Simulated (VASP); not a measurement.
Input of a VASP 6.6.1 run:

INCAR

```
ALGO     = Fast           # electronic algorithm
EDIFF    = 1E-7           # SCF threshold, eV
ENCUT    = 520            # plane-wave cutoff, eV
GGA      = PE             # functional
ISIF     = 2              # what is computed and relaxed
ISMEAR   = 0              # smearing method
LASPH    = True           # aspherical terms in the spheres
LCHARG   = False          # write CHGCAR
LREAL    = False          # projectors in reciprocal space
LWAVE    = False          # write WAVECAR
NBANDS   = 36             # bands
NELM     = 100            # most SCF steps
PREC     = Accurate       # precision mode
SIGMA    = 0.1            # smearing width, eV
```

KPOINTS

```
k-points
0
Gamma
  6 6 6
```

Contents of POSCAR:

```
HfBi3
1.0
   -2.5563685107      2.5563685107      5.4012907477
    2.5563685107     -2.5563685107      5.4012907477
    2.5563685107      2.5563685107     -5.4012907477
Bi Hf
3 1
Direct
    0.7500000000      0.2500000000      0.5000000000
    0.2500000000      0.7500000000      0.5000000000
    0.5000000000      0.5000000000      0.0000000000
    0.0000000000      0.0000000000      0.0000000000
```

Potentials or basis: VASP PAW PBE potentials, release 64 (Bi_d, Hf_pv).

Launch:

```sh
$ cat potpaw_PBE.64/Bi_d/POTCAR potpaw_PBE.64/Hf_pv/POTCAR > POTCAR
$ mpirun -np 1 vasp_std > vasp.out
```

Task: Estimate the band gap on the k mesh.

Result: None (metal or under the smearing width).

Task: Predict the pressure.

Result: -8.9 GPa.

Stress tensor (GPa, compression positive):
```
-9.84  0.00  0.00
 0.00 -9.84  0.00
 0.00  0.00 -7.07
```

Caveat: spin-orbit coupling is left out, which moves the levels of the heavy elements.

Time and hardware: the PBE single point behind this (4 atoms in its input) needed 3.7 min on one MPI rank of AMD EPYC 9R45 (Zen 5). The host was shared with other jobs.
